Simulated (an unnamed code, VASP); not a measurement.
# Cross-check of CdF2 between VASP and the unnamed code

Wanted: the spread between two codes on one cell, functional and k mesh. The cell is taken from a series of runs on this material, whose earlier steps may have relaxed, scaled, displaced or heated it; both programs get it as it stands.

Calculated with the unnamed code; plane waves, with VASP 6.6.1 beside it; PBEsol with D3(BJ).

**1. The structure**

It takes space group Fm-3m (No. 225, cubic). Conventional cell: a = 5.388 Å, b = 5.388 Å, c = 5.388 Å, α = 90.00°, β = 90.00°, γ = 90.00°. Nearest to Cd lie 8 F at 2.33 Å. Nearest to F lie 4 Cd at 2.33 Å. Farther neighbours and most contacts between anions are not listed.

Coordinates:

```xyz
3
Lattice="0.0000 2.6940 2.6940 2.6940 0.0000 2.6940 2.6940 2.6940 0.0000" Properties=species:S:1:pos:R:3 pbc="T T T"
Cd    0.0000    0.0000    0.0000
F     1.3470    1.3470    1.3470
F     4.0410    4.0410    4.0410
```

**2. VASP: relaxation of cell and atoms, PBEsol with D3(BJ)**

The relaxed volume is the usual yardstick between codes: in a stiff, nearly cubic crystal its relative difference is about their pressure difference at one cell divided by the bulk modulus.

Lines of VASP's logs that name or quote its potential files are left out.

The input, INCAR:

```
PREC     = Accurate       # precision mode
ENCUT    = 600            # plane-wave cutoff, eV
EDIFF    = 1E-6           # SCF threshold, eV
ISMEAR   = 0              # smearing method
SIGMA    = 0.02           # smearing width, eV
LREAL    = F              # projectors in reciprocal space
LASPH    = T              # aspherical terms in the spheres
NELM     = 80             # most SCF steps
ALGO     = Normal         # electronic algorithm
ISIF     = 3              # what is computed and relaxed
LWAVE    = F              # write WAVECAR
LCHARG   = F              # write CHGCAR
GGA      = PS             # functional
IVDW     = 12             # dispersion correction
IBRION   = 2              # ionic algorithm
NSW      = 80             # ionic steps
EDIFFG   = -0.005         # ionic threshold
```

The input, POSCAR:

```
CdF2
1.0
    0.0000000000      2.6940000000      2.6940000000
    2.6940000000      0.0000000000      2.6940000000
    2.6940000000      2.6940000000      0.0000000000
Cd F
1 2
Direct
    0.0000000000      0.0000000000      0.0000000000
    0.2500000000      0.2500000000      0.2500000000
    0.7500000000      0.7500000000      0.7500000000
```

The input, KPOINTS:

```
regular mesh
0
Gamma
  6 6 6
```

Potentials, in the order of the species: Cd and F (PBE family, release 64).

The run is started by

```sh
$ mpirun -np 1 vasp_std > vasp.out
```

Numbers of over 12 decimals in the logs are rounded to 6 here.

The program printed:

```text
[banner, memory and clock lines left out]
POSCAR found type information on POSCAR CdF
 POSCAR found :  2 types and       3 ions
|                                                                             |
|                                                                             |
|     You enforced a specific xc type in the INCAR file but a different       |
|     [... a line on the potential file left out ...]
|     I HOPE YOU KNOW WHAT YOU ARE DOING!                                     |
|                                                                             |

 LDA part: xc-table for (Slater+PW92), standard interpolation
 POSCAR, INCAR and KPOINTS ok, starting setup
 FFT: planning ... GRIDC
 FFT: planning ... GRID_SOFT
 FFT: planning ... GRID
 WAVECAR not read
 entering main loop
N       E                     dE             d eps       ncg     rms          rms(c)
DAV:   1     0.219354223067E+03    0.21935E+03   -0.17386E+04   544   0.176E+03
DAV:   2    -0.330401861261E+01   -0.22266E+03   -0.21581E+03   621   0.406E+02
DAV:   3    -0.129730187829E+02   -0.96690E+01   -0.96514E+01   580   0.946E+01
DAV:   4    -0.130243509000E+02   -0.51332E-01   -0.51327E-01   629   0.698E+00
DAV:   5    -0.130245329979E+02   -0.18210E-03   -0.18210E-03   580   0.351E-01    0.947E+00
DAV:   6    -0.115925245345E+02    0.14320E+01   -0.43173E+00   689   0.411E+01    0.720E+00
DAV:   7    -0.116170387927E+02   -0.24514E-01   -0.71846E-01   546   0.889E+00    0.427E+00
DAV:   8    -0.116059734480E+02    0.11065E-01   -0.16461E-01   581   0.415E+00    0.712E-01
DAV:   9    -0.115961233671E+02    0.98501E-02   -0.40137E-02   663   0.256E+00    0.108E-01
DAV:  10    -0.115966230149E+02   -0.49965E-03   -0.36085E-03   547   0.648E-01    0.938E-02
DAV:  11    -0.115967242941E+02   -0.10128E-03   -0.12303E-04   578   0.147E-01    0.480E-02
DAV:  12    -0.115967508843E+02   -0.26590E-04   -0.11892E-04   562   0.103E-01    0.166E-02
DAV:  13    -0.115967544495E+02   -0.35652E-05   -0.10814E-05   592   0.391E-02    0.573E-03
DAV:  14    -0.115967545183E+02   -0.68787E-07   -0.49512E-07   417   0.101E-02
   1 F= -.12007001E+02 E0= -.12007001E+02  d E =-.120070E+02
       N       E                     dE             d eps       ncg     rms          rms(c)
DAV:   1    -0.116587613157E+02   -0.62007E-01   -0.14173E+00   547   0.146E+01    0.197E+00
DAV:   2    -0.115971616362E+02    0.61600E-01   -0.22746E-01   550   0.467E+00    0.442E-01
DAV:   3    -0.115928121620E+02    0.43495E-02   -0.10663E-02   544   0.217E+00    0.434E-01
DAV:   4    -0.115922401111E+02    0.57205E-03   -0.17280E-03   548   0.535E-01    0.296E-01
DAV:   5    -0.115921247662E+02    0.11534E-03   -0.42130E-04   565   0.285E-01    0.434E-02
DAV:   6    -0.115921042559E+02    0.20510E-04   -0.94620E-05   662   0.204E-01    0.692E-03
DAV:   7    -0.115921065017E+02   -0.22458E-05   -0.90578E-06   559   0.297E-02    0.493E-03
DAV:   8    -0.115921068290E+02   -0.32730E-06   -0.10396E-06   413   0.182E-02
   2 F= -.12008850E+02 E0= -.12008850E+02  d E =-.184967E-02
       N       E                     dE             d eps       ncg     rms          rms(c)
DAV:   1    -0.115964629271E+02   -0.43564E-02   -0.60820E-02   547   0.304E+00    0.410E-01
DAV:   2    -0.115938345724E+02    0.26284E-02   -0.96662E-03   550   0.967E-01    0.939E-02
DAV:   3    -0.115936470510E+02    0.18752E-03   -0.45839E-04   544   0.436E-01    0.950E-02
DAV:   4    -0.115936202247E+02    0.26826E-04   -0.70101E-05   549   0.109E-01    0.643E-02
DAV:   5    -0.115936119767E+02    0.82480E-05   -0.16329E-05   565   0.540E-02    0.782E-03
DAV:   6    -0.115936111224E+02    0.85430E-06   -0.31135E-06   492   0.382E-02
   3 F= -.12008998E+02 E0= -.12008998E+02  d E =-.199718E-02
[... lines that VASP prints between these steps are left out, but for these:]
 reached required accuracy - stopping structural energy minimisation
```

Parts of OUTCAR (step 2):

```text
 ion  position               nearest neighbor table
   1  0.000  0.000  0.000-   3 2.33   3 2.33   3 2.33   2 2.33   3 2.33   2 2.33   2 2.33   2 2.33

   2  0.250  0.250  0.250-   1 2.33   1 2.33   1 2.33   1 2.33
   3  0.750  0.750  0.750-   1 2.33   1 2.33   1 2.33   1 2.33

----------------------------------------------------------------------------------------

  volume of cell :      39.1041

  direct lattice vectors                    reciprocal lattice vectors
     0.000000000  2.694000000  2.694000000    -0.185597624  0.185597624  0.185597624
     2.694000000  0.000000000  2.694000000     0.185597624 -0.185597624  0.185597624
     2.694000000  2.694000000  0.000000000     0.185597624  0.185597624 -0.185597624

 Following reciprocal coordinates:
            Coordinates               Weight
  0.000000  0.000000  0.000000      1.000000
  0.166667  0.000000  0.000000      8.000000
  0.333333  0.000000  0.000000      8.000000
  0.500000  0.000000  0.000000      4.000000
  0.166667  0.166667  0.000000      6.000000
  0.333333  0.166667  0.000000     24.000000
  0.500000  0.166667  0.000000     24.000000
 -0.333333  0.166667  0.000000     24.000000
 -0.166667  0.166667  0.000000     12.000000
  0.333333  0.333333  0.000000      6.000000
  0.500000  0.333333  0.000000     24.000000
 -0.333333  0.333333  0.000000     12.000000
  0.500000  0.500000  0.000000      3.000000
  0.500000  0.333333  0.166667     24.000000
 -0.333333  0.333333  0.166667     24.000000
[...]
5      -6.6401      2.00000
      6      -5.8833      2.00000
      7      -5.6837      2.00000
      8      -3.2876      2.00000
      9      -2.7834      2.00000
     10      -2.7834      2.00000
     11      -1.8352      2.00000
     12      -1.7702      2.00000
     13      -1.7702      2.00000
     14       2.8044      0.00000
     15       9.9107      0.00000
     16      11.6780      0.00000
     17      11.6780      0.00000

 k-point     6 :       0.3333    0.1667    0.0000
  band No.  band energies     occupation
      1     -21.8496      2.00000
      2     -21.2188      2.00000
      3      -6.6617      2.00000
      4      -6.6606      2.00000
      5      -6.0933      2.00000
      6      -6.0147      2.00000
      7      -5.6532      2.00000
      8      -4.0708      2.00000
      9      -3.2531      2.00000
     10      -3.2163      2.00000
     11      -2.0903      2.00000
     12      -1.8259      2.00000
     13      -1.6889      2.00000
     14       4.2863      0.00000
     15       8.9636      0.00000
     16      12.0906      0.00000
     17      12.3042      0.00000

 k-point     7 :       0.5000    0.1667    0.0000
  band No.  band energies     occupation
      1     -21.6127      2.00000
      2     -21.4332      2.00000
      3      -6.5873      2.00000
      4      -6.5257      2.00000
      5      -5.8330      2.00000
      6      -5.6527      2.00000
      7      -5.5540      2.00000
      8      -4.5904      2.00000
      9      -3.5909      2.00000
     10      -3.5049      2.00000
     11      -2.7530      2.00000
     12      -1.7814      2.00000
     13      -1.6710      2.00000
     14       5.8611      0.00000
     15       8.1456      0.00000
     16      12.0253      0.00000
     17      12.9718      0.00000

 k-point     8 :      -0.3333    0.1667    0.0000
  band No.  band energies     occupation
      1     -21.6858      2.00000
      2     -21.3673      2.00000
      3      -6.6389      2.00000
      4      -6.5356      2.00000
      5      -5.8350      2.00000
      6      -5.7242      2.00000
      7      -5.6167      2.00000
      8      -4.5657      2.00000
      9      -3.3418      2.00000
     10      -3.1977      2.00000
     11      -2.9673      2.00000
     12      -1.7459      2.00000
     13      -1.7296      2.00000
     14       5.4345      0.00000
     15       8.4823      0.00000
     16      11.7105      0.00000
     17      13.0416      0.00000

------------------------ aborting loop because EDIFF is reached ----------------------------------------

 Edisp (eV)   -0.41539

 E8    (eV) :    -0.2490

  FORCE on cell =-STRESS in cart. coord.  units (eV):
  Direction    XX          YY          ZZ          XY          YZ          ZX
  --------------------------------------------------------------------------------------
  augment    66.24253    66.24253    66.24253    -0.00007    -0.00007    -0.00007
  -------------------------------------------------------------------------------------
  Total       0.00187     0.00187     0.00187     0.00000    -0.00000     0.00000
  in kB       0.07738     0.07738     0.07738     0.00000    -0.00000     0.00000
  external pressure =        0.08 kB  Pullay stress =        0.00 kB

 VOLUME and BASIS-vectors are now :
 -----------------------------------------------------------------------------
  energy-cutoff  :      600.00
  volume of cell :       38.63
      direct lattice vectors                 reciprocal lattice vectors
    -0.000000000  2.683038517  2.683038517    -0.186355879  0.186355879  0.186355879
     2.683038517  0.000000000  2.683038517     0.186355879 -0.186355879  0.186355879
     2.683038517  2.683038517  0.000000000     0.186355879  0.186355879 -0.186355879

 POSITION                                       TOTAL-FORCE (eV/Angst)
 -----------------------------------------------------------------------------------
      0.00000      0.00000      0.00000         0.000000      0.000000     -0.000000
      1.34152      1.34152      1.34152        -0.000000     -0.000000     -0.000000
      4.02456      4.02456      4.02456         0.000000      0.000000      0.000000
 -----------------------------------------------------------------------------------
    total drift:                                0.000000     -0.000000      0.000000

  FREE ENERGIE OF THE ION-ELECTRON SYSTEM (eV)
  ---------------------------------------------------
  free  energy   TOTEN  =       -12.0089977208 eV

  energy  without entropy=      -12.0089977208  energy(sigma->0) =      -12.00899772

 reached required accuracy - stopping structural energy minimisation

[... 8 further parts left out ...]
```

CONTCAR:

```
CdF2
   1.00000000000000
    -0.0000000000000000    2.6830385165270201    2.6830385165270201
     2.6830385165270201    0.0000000000000000    2.6830385165270201
     2.6830385165270201    2.6830385165270201    0.0000000000000000
  Cd              F
     1     2
Direct
     0.0000000000000000    0.0000000000000000    0.0000000000000000
     0.2500000000000000    0.2500000000000000    0.2500000000000000
     0.7500000000000000    0.7500000000000000    0.7500000000000000
```

(Part 1 of 2 ends here.)

[Lines on the potential files, build, host, timing and source positions are cut from VASP's logs without a mark.]

[Logs are printed without paths, hosts, clocks, repeated set-up lines and the standing remarks that a program may print on its own settings, such as how far it seeks lower states.]

[Hosts, paths, dates, database ids (printed as entryN), source tags and the programs' standing remarks are cut or masked in the printed files.]

[VASP runs that did not converge can be left out without a line of their own.]
